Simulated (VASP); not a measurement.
# LaPt5: cell size against the level of theory, part 2 of 3

How close do the usual functionals, with and without dispersion, come to the cell of LaPt5? The start is a cell from a database of measured crystal structures.

VASP 6.6.1, plane waves and PAW; the level of theory is named at each step.

Still holding for the runs below: This run has no spin polarisation. Its electron count is odd, so without a moment it is a metal by construction. The k-mesh is coarse for a metal.

So far. Step 2 (Relaxation with PBEsol): It ends with forces that vanish by symmetry and a pressure of 0.01 GPa. The volume lies -0.3 % from that of the database's start, which holds the thermal and zero-point expansion of its experiment. The conventional cell has a = 5.378 and c = 4.376 Å.

### Step 3. Relaxation with LDA

This step: LDA; plane waves and PAW (La, Pt) (VASP 6.6.1).

LDA, the lowest rung, knows the local density alone.

INCAR reads:

```
SYSTEM = LaPt5
PREC = Accurate
ENCUT = 520
EDIFF = 1E-06
NELM = 100
ISMEAR = -1
SIGMA = 0.05
LREAL = .FALSE.
ALGO = Normal
GGA = CA
NBANDS = 37
LASPH = .TRUE.
LORBIT = 11
LWAVE = .FALSE.
LCHARG = .FALSE.
KPAR = 2
IBRION = 2
NSW = 60
ISIF = 3
EDIFFG = -0.01
```

POSCAR reads:

```
LaPt5
1.0
    5.3860000000      0.0000000000      0.0000000000
   -2.6930000000      4.6644128248      0.0000000000
    0.0000000000      0.0000000000      4.3760000000
La Pt
1 5
Direct
    0.0000000000      0.0000000000      0.0000000000
    0.3333333333      0.6666666667      0.0000000000
    0.6666666667      0.3333333333      0.0000000000
    0.5000000000      0.0000000000      0.5000000000
    0.5000000000      0.5000000000      0.5000000000
    0.0000000000      0.5000000000      0.5000000000
```

KPOINTS reads:

```
Automatic mesh
0
Gamma
5 5 5
0 0 0
```

PAW data sets: La and Pt (PBE family, release 64).

Launch:

```bash
$ mpirun -np 2 vasp_std
```

The program printed:

```text
[banner, memory and clock lines left out]
running    2 mpi-ranks, on    1 nodes
 distrk:  each k-point on    1 cores,    2 groups
 distr:  one band on    1 cores,    1 groups

 POSCAR found type information on POSCAR LaPt
 POSCAR found :  2 types and       6 ions
 [... a notice as in an earlier step ...]

 LDA part: xc-table for (Slater(with rela. corr.)+CA(PZ))
 , standard interpolation
 POSCAR, INCAR and KPOINTS ok, starting setup
 FFT: planning ... GRIDC
 FFT: planning ... GRID_SOFT
 FFT: planning ... GRID
 WAVECAR not read
 entering main loop
       N       E                     dE             d eps       ncg     rms          rms(c)
DAV:   1     0.502272485789E+03    0.50227E+03   -0.26488E+04  1222   0.230E+03
DAV:   2     0.337317324724E+02   -0.46854E+03   -0.44202E+03  1272   0.432E+02
DAV:   3    -0.407373452678E+02   -0.74469E+02   -0.66675E+02  1554   0.142E+02
DAV:   4    -0.522004794269E+02   -0.11463E+02   -0.10893E+02  2017   0.463E+01
DAV:   5    -0.528233073953E+02   -0.62283E+00   -0.60967E+00  1740   0.947E+00    0.275E+01
DAV:   6    -0.485621735846E+02    0.42611E+01   -0.86826E+01  1940   0.797E+01    0.144E+01
DAV:   7    -0.483184070068E+02    0.24377E+00   -0.14248E+01  1754   0.364E+01    0.865E+00
DAV:   8    -0.477014411356E+02    0.61697E+00   -0.40698E+00  1724   0.134E+01    0.398E+00
DAV:   9    -0.477479159868E+02   -0.46475E-01   -0.10781E+00  2020   0.746E+00    0.172E+00
DAV:  10    -0.476463399470E+02    0.10158E+00   -0.33110E-01  1871   0.555E+00    0.610E-01
DAV:  11    -0.476438801533E+02    0.24598E-02   -0.31540E-02  1956   0.124E+00    0.262E-01
DAV:  12    -0.476422073820E+02    0.16728E-02   -0.10627E-02  1804   0.866E-01    0.387E-02
DAV:  13    -0.476423325286E+02   -0.12515E-03   -0.98290E-04  1954   0.163E-01    0.433E-02
DAV:  14    -0.476422976494E+02    0.34879E-04   -0.11773E-04  1799   0.865E-02    0.242E-02
DAV:  15    -0.476422865147E+02    0.11135E-04   -0.78624E-05  1772   0.731E-02    0.316E-03
DAV:  16    -0.476422866900E+02   -0.17540E-06   -0.55294E-06  1551   0.160E-02
   1 F= -.47642287E+02 E0= -.47621907E+02  d E =-.476423E+02
 curvature:   0.00 expect dE= 0.000E+00 dE for cont linesearch  0.000E+00
 trial: gam= 0.00000 g(F)=  0.136E-47 g(S)=  0.123E+00 ort = 0.000E+00 (trialstep = 0.100E+01)
 search vector abs. value=  0.123E+00
 bond charge predicted
       N       E                     dE             d eps       ncg     rms          rms(c)
DAV:   1    -0.494250853998E+02   -0.17828E+01   -0.38158E+01  1270   0.404E+01    0.986E+00
DAV:   2    -0.477260556761E+02    0.16990E+01   -0.87507E+00  1628   0.192E+01    0.351E+00
DAV:   3    -0.475675740206E+02    0.15848E+00   -0.48913E-01  1692   0.588E+00    0.162E+00
DAV:   4    -0.475443329477E+02    0.23241E-01   -0.31375E-01  1732   0.424E+00    0.445E-01
DAV:   5    -0.475407409196E+02    0.35920E-02   -0.36766E-02  1933   0.150E+00    0.357E-01
DAV:   6    -0.475415825260E+02   -0.84161E-03   -0.31031E-03  1908   0.368E-01    0.119E-01
DAV:   7    -0.475414579063E+02    0.12462E-03   -0.16598E-03  1695   0.406E-01    0.207E-02
DAV:   8    -0.475414673728E+02   -0.94666E-05   -0.73761E-05  1576   0.478E-02    0.160E-02
DAV:   9    -0.475414661664E+02    0.12064E-05   -0.57214E-06  1400   0.179E-02    0.881E-03
DAV:  10    -0.475414658437E+02    0.32274E-06   -0.26887E-06  1024   0.107E-02
   2 F= -.47541466E+02 E0= -.47521140E+02  d E =0.100821E+00
[...]
3 F= -.47660198E+02 E0= -.47639895E+02  d E =-.179113E-01
[...]
4 F= -.47660202E+02 E0= -.47639895E+02  d E =-.179149E-01
 curvature:  -0.13 expect dE=-0.630E-04 dE for cont linesearch -0.114E-06
 ZBRENT: accuracy reached
 trial: gam= 0.00657 g(F)=  0.453E-47 g(S)=  0.482E-03 ort =-0.328E-03 (trialstep = 0.858E+00)
 search vector abs. value=  0.483E-03
 bond charge predicted
       N       E                     dE             d eps       ncg     rms          rms(c)
DAV:   1    -0.476613767473E+02   -0.11747E-02   -0.61353E-02  1288   0.193E+00    0.174E-01
DAV:   2    -0.476606256792E+02    0.75107E-03   -0.23335E-03  1779   0.407E-01    0.798E-02
DAV:   3    -0.476604371858E+02    0.18849E-03   -0.44177E-04  1762   0.163E-01    0.400E-02
DAV:   4    -0.476603909902E+02    0.46196E-04   -0.16409E-04  1524   0.930E-02    0.172E-02
DAV:   5    -0.476603880677E+02    0.29226E-05   -0.20054E-05  1639   0.373E-02    0.896E-03
DAV:   6    -0.476603879156E+02    0.15207E-06   -0.18621E-06   840   0.103E-02
   5 F= -.47660388E+02 E0= -.47640302E+02  d E =-.186311E-03
 trial-energy change:   -0.000186  1 .order   -0.000190   -0.000411    0.000031
 step:   0.7978(harm=  0.7978)  dis= 0.00000  next Energy=   -47.660393 (dE=-0.191E-03)
 reached required accuracy - stopping structural energy minimisation
```

Elapsed: 3 min, on 2 MPI ranks of AMD EPYC 7R43, shared host; peak memory 0.38 GiB; 5.9 min of CPU time.

From OUTCAR (step 3):

```text
The static configuration has the point symmetry D_6h.

 Found     15 irreducible k-points:

   NELECT =      61.0000    total number of electrons

 E-fermi :  10.2034

 k-point     1 :       0.0000    0.0000    0.0000
  band No.  band energies     occupation
    ...
     23       8.4874      2.00000
     24       8.4874      2.00000
     25       8.5415      2.00000
     26       8.9110      2.00000
     27       8.9110      2.00000
     28      10.3151      0.19356
     29      10.7699      0.00002
     30      10.7699      0.00002
     31      10.9271      0.00000
     32      11.1782      0.00000
    ...

 k-point     2 :       0.2000    0.0000    0.0000
  band No.  band energies     occupation
    ...
     26       8.7985      2.00000
     27       8.8552      2.00000
     28       9.4586      2.00000
     29       9.7267      1.99986
     30       9.8707      1.99743
     31      10.7703      0.00002
     32      11.2345      0.00000
     33      12.1058      0.00000
     34      12.3481      0.00000
     35      12.5237      0.00000
    ...

  Total        0.0176615      0.0176615     -0.0034672      0.0000000      0.0000000      0.0000000
  in kB        0.2615357      0.2615357     -0.0513435      0.0000000      0.0000000      0.0000000
  external PRESSURE =       0.1572427 kB  Pullay stress =       0.0000000 kB

  energy-cutoff  :      520.00
  volume of cell :      108.19
      direct lattice vectors                 reciprocal lattice vectors
     5.353647210 -0.000000000 -0.000000000     0.186788550  0.107842420 -0.000000000
    -2.676823605  4.636394487  0.000000000    -0.000000000  0.215684839 -0.000000000
     0.000000000  0.000000000  4.358897613     0.000000000 -0.000000000  0.229415804

 POSITION                                       TOTAL-FORCE (eV/Angst)
 -----------------------------------------------------------------------------------
      0.00000      0.00000      0.00000         0.000000     -0.000000      0.000000
     -0.00000      3.09093      0.00000        -0.000000      0.000000     -0.000000
      2.67682      1.54546      0.00000         0.000000     -0.000000      0.000000
      2.67682      0.00000      2.17945         0.000000     -0.000000      0.000000
      1.33841      2.31820      2.17945         0.000000     -0.000000      0.000000
     -1.33841      2.31820      2.17945         0.000000     -0.000000      0.000000
 -----------------------------------------------------------------------------------
    total drift:                               -0.000000     -0.000000     -0.000000

  FREE ENERGIE OF THE ION-ELECTRON SYSTEM (eV)
  ---------------------------------------------------
  free  energy   TOTEN  =       -47.6603879156 eV

  energy  without entropy=      -47.6202160413  energy(sigma->0) =      -47.64030198

 total charge
# of ion       s       p       d       f       tot
--------------------------------------------------
    1        2.046   5.624   0.659   0.192   8.521
    2        0.724   0.562   8.134   0.000   9.420
    3        0.724   0.562   8.134   0.000   9.420
    4        0.718   0.623   8.068   0.000   9.410
    5        0.718   0.623   8.068   0.000   9.410
    6        0.718   0.623   8.068   0.000   9.410
--------------------------------------------------
tot          5.649   8.616  41.131   0.192  55.589

[... 8 parts as in an earlier step ...]

[... 5 further parts left out ...]
```

The PAW data sets were made with PBE, though LDA sets exist; this is a small mismatch.

Step by step:

```csv
step,energy less that of the first step (eV),largest force (eV/Å),pressure (GPa),volume (Å³)
1,0.0000,0.0000,-3.29,109.94
2,0.1008,0.0000,9.49,104.05
3,-0.0179,0.0000,-0.05,108.25
4,-0.0179,0.0000,0.01,108.21
5,-0.0181,0.0000,0.02,108.19
```

| conventional cell, symmetrised | before | after | change |
| --- | --- | --- | --- |
| a (Å) | 5.386 | 5.354 | -0.6 % |
| b (Å) | 5.386 | 5.354 | -0.6 % |
| c (Å) | 4.376 | 4.359 | -0.4 % |
| volume (Å³/atom) | 18.32 | 18.03 | -1.6 % |

Final coordinates:

```
La Pt
1.0
     5.35365    0.00000    0.00000
    -2.67682    4.63639    0.00000
     0.00000    0.00000    4.35890
La Pt
1 5
Cartesian
  0.0000 0.0000 0.0000
  0.0000 3.0909 0.0000
  2.6768 1.5455 0.0000
  2.6768 0.0000 2.1794
  1.3384 2.3182 2.1794
  -1.3384 2.3182 2.1794
```

This step gave:

| Property | Result |
| --- | --- |
| free energy (TOTEN) | -47.66 eV |
| energy at zero smearing | -47.64 eV |
| Fermi energy | 10.20 eV |
| pressure | 0.01572 GPa |
| SCF cycles over all ionic steps | 46 |

It ends at 18.03 Å³/atom, -1.6 % from the start, with 0.02 GPa left. The conventional cell has a = 5.354 and c = 4.359 Å.

### Step 4. Relaxation with PBE

This step: PBE; plane waves and PAW (La, Pt) (VASP 6.6.1).

PBE, the usual starting point, adds the gradient of the density.

Edit INCAR of step 3 so:

```diff
@@ -9,3 +9,3 @@
 ALGO = Normal
-GGA = CA
+GGA = PE
 NBANDS = 37
```

POSCAR is that of step 3.

KPOINTS is that of step 3.

Launch:

```bash
$ mpirun -np 2 vasp_std
```

The program printed:

```text
[banner, memory and clock lines left out]
running    2 mpi-ranks, on    1 nodes
[...]
LDA part: xc-table for (Slater+PW92), standard interpolation
 POSCAR, INCAR and KPOINTS ok, starting setup
[...]
entering main loop
       N       E                     dE             d eps       ncg     rms          rms(c)
DAV:   1     0.511594192044E+03    0.51159E+03   -0.26548E+04  1227   0.230E+03
DAV:   2     0.425755980045E+02   -0.46902E+03   -0.44123E+03  1285   0.432E+02
DAV:   3    -0.316121121883E+02   -0.74188E+02   -0.66840E+02  1529   0.142E+02
DAV:   4    -0.430517689947E+02   -0.11440E+02   -0.10860E+02  2043   0.463E+01
[...]
DAV:  14    -0.398464126320E+02    0.69061E-04   -0.25582E-04  1650   0.139E-01    0.882E-03
DAV:  15    -0.398464136553E+02   -0.10233E-05   -0.21810E-05  1912   0.223E-02    0.288E-03
DAV:  16    -0.398464133604E+02    0.29487E-06   -0.86400E-07   901   0.744E-03
   1 F= -.39846413E+02 E0= -.39826484E+02  d E =-.398464E+02
[... from here on, the cycles between the ionic steps are left out ...]
   2 F= -.39546363E+02 E0= -.39524442E+02  d E =0.300050E+00
   3 F= -.39936597E+02 E0= -.39916350E+02  d E =-.901833E-01
   4 F= -.39936672E+02 E0= -.39916436E+02  d E =-.902582E-01
[...]
reached required accuracy - stopping structural energy minimisation
```

Wall time 3.1 min (2 MPI ranks); peak memory 0.45 GiB; 6.2 min of CPU time.

OUTCAR, selected parts (step 4):

```text
  Total        0.0089219      0.0089219     -0.0364468      0.0000000     -0.0000000      0.0000000
  in kB        0.1253288      0.1253288     -0.5119797      0.0000000     -0.0000000      0.0000000
  external PRESSURE =      -0.0871074 kB  Pullay stress =       0.0000000 kB

 POSITION                                       TOTAL-FORCE (eV/Angst)
 -----------------------------------------------------------------------------------
      0.00000      0.00000      0.00000         0.000000     -0.000000      0.000000
     -0.00000      3.14576     -0.00000        -0.000000      0.000000      0.000000
      2.72431      1.57288     -0.00000        -0.000000     -0.000000     -0.000000
      2.72431     -0.00000      2.21811         0.000000     -0.000000      0.000000
      1.36216      2.35932      2.21811         0.000000      0.000000      0.000000
     -1.36216      2.35932      2.21811         0.000000     -0.000000      0.000000
 -----------------------------------------------------------------------------------
    total drift:                               -0.000000     -0.000000     -0.000000

  FREE ENERGIE OF THE ION-ELECTRON SYSTEM (eV)
  ---------------------------------------------------
  free  energy   TOTEN  =       -39.9366715672 eV

  energy  without entropy=      -39.8961999288  energy(sigma->0) =      -39.91643575

[... 2 parts as in an earlier step ...]

[... 2 further parts left out ...]
[key lines of the parts left out:]
E-fermi :   9.6549
```

Relaxation path:

| step | energy less that of the first step (eV) | largest force (eV/Å) | pressure (GPa) | volume (Å³) |
| --- | --- | --- | --- | --- |
| 1 | 0.0000 | 0.0000 | 7.28 | 109.94 |
| 2 | 0.3000 | 0.0000 | -11.80 | 123.71 |
| 3 | -0.0902 | 0.0000 | -0.19 | 114.17 |
| 4 | -0.0903 | 0.0000 | -0.01 | 114.06 |

```csv
"conventional cell, symmetrised",before,after,change
a (Å),5.386,5.449,+1.2 %
b (Å),5.386,5.449,+1.2 %
c (Å),4.376,4.436,+1.4 %
volume (Å³/atom),18.32,19.01,+3.7 %
```

The relaxed structure:

```cif
data_structure
_symmetry_space_group_name_H-M 'P 1'
_symmetry_Int_Tables_number 1
_cell_length_a 5.4486
_cell_length_b 5.4486
_cell_length_c 4.4362
_cell_angle_alpha 90.000
_cell_angle_beta 90.000
_cell_angle_gamma 120.000
_cell_volume 114.06
loop_
_atom_site_label
_atom_site_type_symbol
_atom_site_fract_x
_atom_site_fract_y
_atom_site_fract_z
_atom_site_occupancy
La1 La 0.00000 0.00000 0.00000 1
Pt2 Pt 0.33333 0.66667 0.00000 1
Pt3 Pt 0.66667 0.33333 0.00000 1
Pt4 Pt 0.50000 0.00000 0.50000 1
Pt5 Pt 0.50000 0.50000 0.50000 1
Pt6 Pt 0.00000 0.50000 0.50000 1
```

It ends at 19.01 Å³/atom, +3.7 % from the start, with -0.01 GPa left. The conventional cell has a = 5.449 and c = 4.436 Å.

### Step 5. Relaxation with r2SCAN

This step: r2SCAN; plane waves and PAW (La, Pt) (VASP 6.6.1).

r2SCAN adds the kinetic-energy density, costs more than a GGA and is run with LASPH.

Edit INCAR of step 4 so:

```diff
@@ -9,5 +9,5 @@
 ALGO = Normal
-GGA = PE
+METAGGA = R2SCAN
+LASPH = .TRUE.
 NBANDS = 37
-LASPH = .TRUE.
 LORBIT = 11
```

POSCAR is that of step 4.

KPOINTS is that of step 4.

Launch:

```bash
$ mpirun -np 2 vasp_std
```

The program printed:

```text
[banner, memory and clock lines left out]
running    2 mpi-ranks, on    1 nodes
[...]
[... a notice as in an earlier step ...]

 LDA part: xc-table for (None), standard interpolation
 POSCAR, INCAR and KPOINTS ok, starting setup
[...]
entering main loop
       N       E                     dE             d eps       ncg     rms          rms(c)
DAV:   1     0.256379576758E+03    0.25638E+03   -0.27513E+04  1251   0.236E+03
DAV:   2    -0.221869589572E+03   -0.47825E+03   -0.44859E+03  1280   0.433E+02
DAV:   3    -0.302802704363E+03   -0.80933E+02   -0.73353E+02  1633   0.145E+02
DAV:   4    -0.313380666726E+03   -0.10578E+02   -0.10087E+02  1993   0.499E+01
[...]
DAV:  15    -0.292238991797E+03    0.98106E-06   -0.51861E-05  1724   0.349E-02    0.409E-03
DAV:  16    -0.292238992939E+03   -0.11422E-05   -0.81569E-06  1539   0.120E-02    0.256E-03
DAV:  17    -0.292238993279E+03   -0.33977E-06   -0.23487E-06  1156   0.651E-03
   1 F= -.29223899E+03 E0= -.29222090E+03  d E =-.292239E+03
[... from here on, the cycles between the ionic steps are left out ...]
   2 F= -.29210729E+03 E0= -.29208808E+03  d E =0.131703E+00
   3 F= -.29226906E+03 E0= -.29225072E+03  d E =-.300619E-01
   4 F= -.29226906E+03 E0= -.29225073E+03  d E =-.300715E-01
   5 F= -.29226912E+03 E0= -.29225073E+03  d E =-.590093E-04
 trial-energy change:   -0.000059  1 .order   -0.000058   -0.000114   -0.000002
 step:   0.8716(harm=  0.8716)  dis= 0.00000  next Energy=  -292.269123 (dE=-0.581E-04)
 reached required accuracy - stopping structural energy minimisation
```

It took 17 min on 2 MPI ranks; peak memory 0.47 GiB; 32 min of CPU time.

OUTCAR, selected parts (step 5):

```text
  Total        0.0152287      0.0152287      0.0152278      0.0000000      0.0000000      0.0000000
  in kB        0.2173895      0.2173895      0.2173766      0.0000000      0.0000000      0.0000000
  external PRESSURE =       0.2173852 kB  Pullay stress =       0.0000000 kB

 POSITION                                       TOTAL-FORCE (eV/Angst)
 -----------------------------------------------------------------------------------
      2.71198      4.69728     -0.00000         0.000000     -0.000000      0.000000
     -0.00000      3.13152      4.40527        -0.000000      0.000000      0.000000
      2.71198      1.56576      0.00000         0.000000      0.000000     -0.000000
      2.71198      0.00000      2.20263         0.000000      0.000000      0.000000
      1.35599      2.34864      2.20263         0.000000      0.000000      0.000000
      4.06796      2.34864      2.20263         0.000000     -0.000000      0.000000
 -----------------------------------------------------------------------------------
    total drift:                               -0.000000      0.000000     -0.000000

  FREE ENERGIE OF THE ION-ELECTRON SYSTEM (eV)
  ---------------------------------------------------
  free  energy   TOTEN  =      -292.2691237415 eV

  energy  without entropy=     -292.2323420775  energy(sigma->0) =     -292.25073291

[... 2 parts as in an earlier step ...]

[... 2 further parts left out ...]
[key lines of the parts left out:]
E-fermi :   9.8170
```

[end of part 2 of 3]

[Lines on the potential files, build, host, timing and source positions are cut from VASP's logs without a mark.]

[Logs are printed without paths, hosts, clocks, repeated set-up lines and the standing remarks that a program may print on its own settings, such as how far it seeks lower states.]

[Hosts, paths, dates, database ids (printed as entryN), source tags and the programs' standing remarks are cut or masked in the printed files.]

[A measured line is paired with the nearest computed mode of its activity, which favours agreement.]

[In band tables of VASP the shares of atoms and orbitals are scaled to a sum of 1 inside the atoms' spheres.]
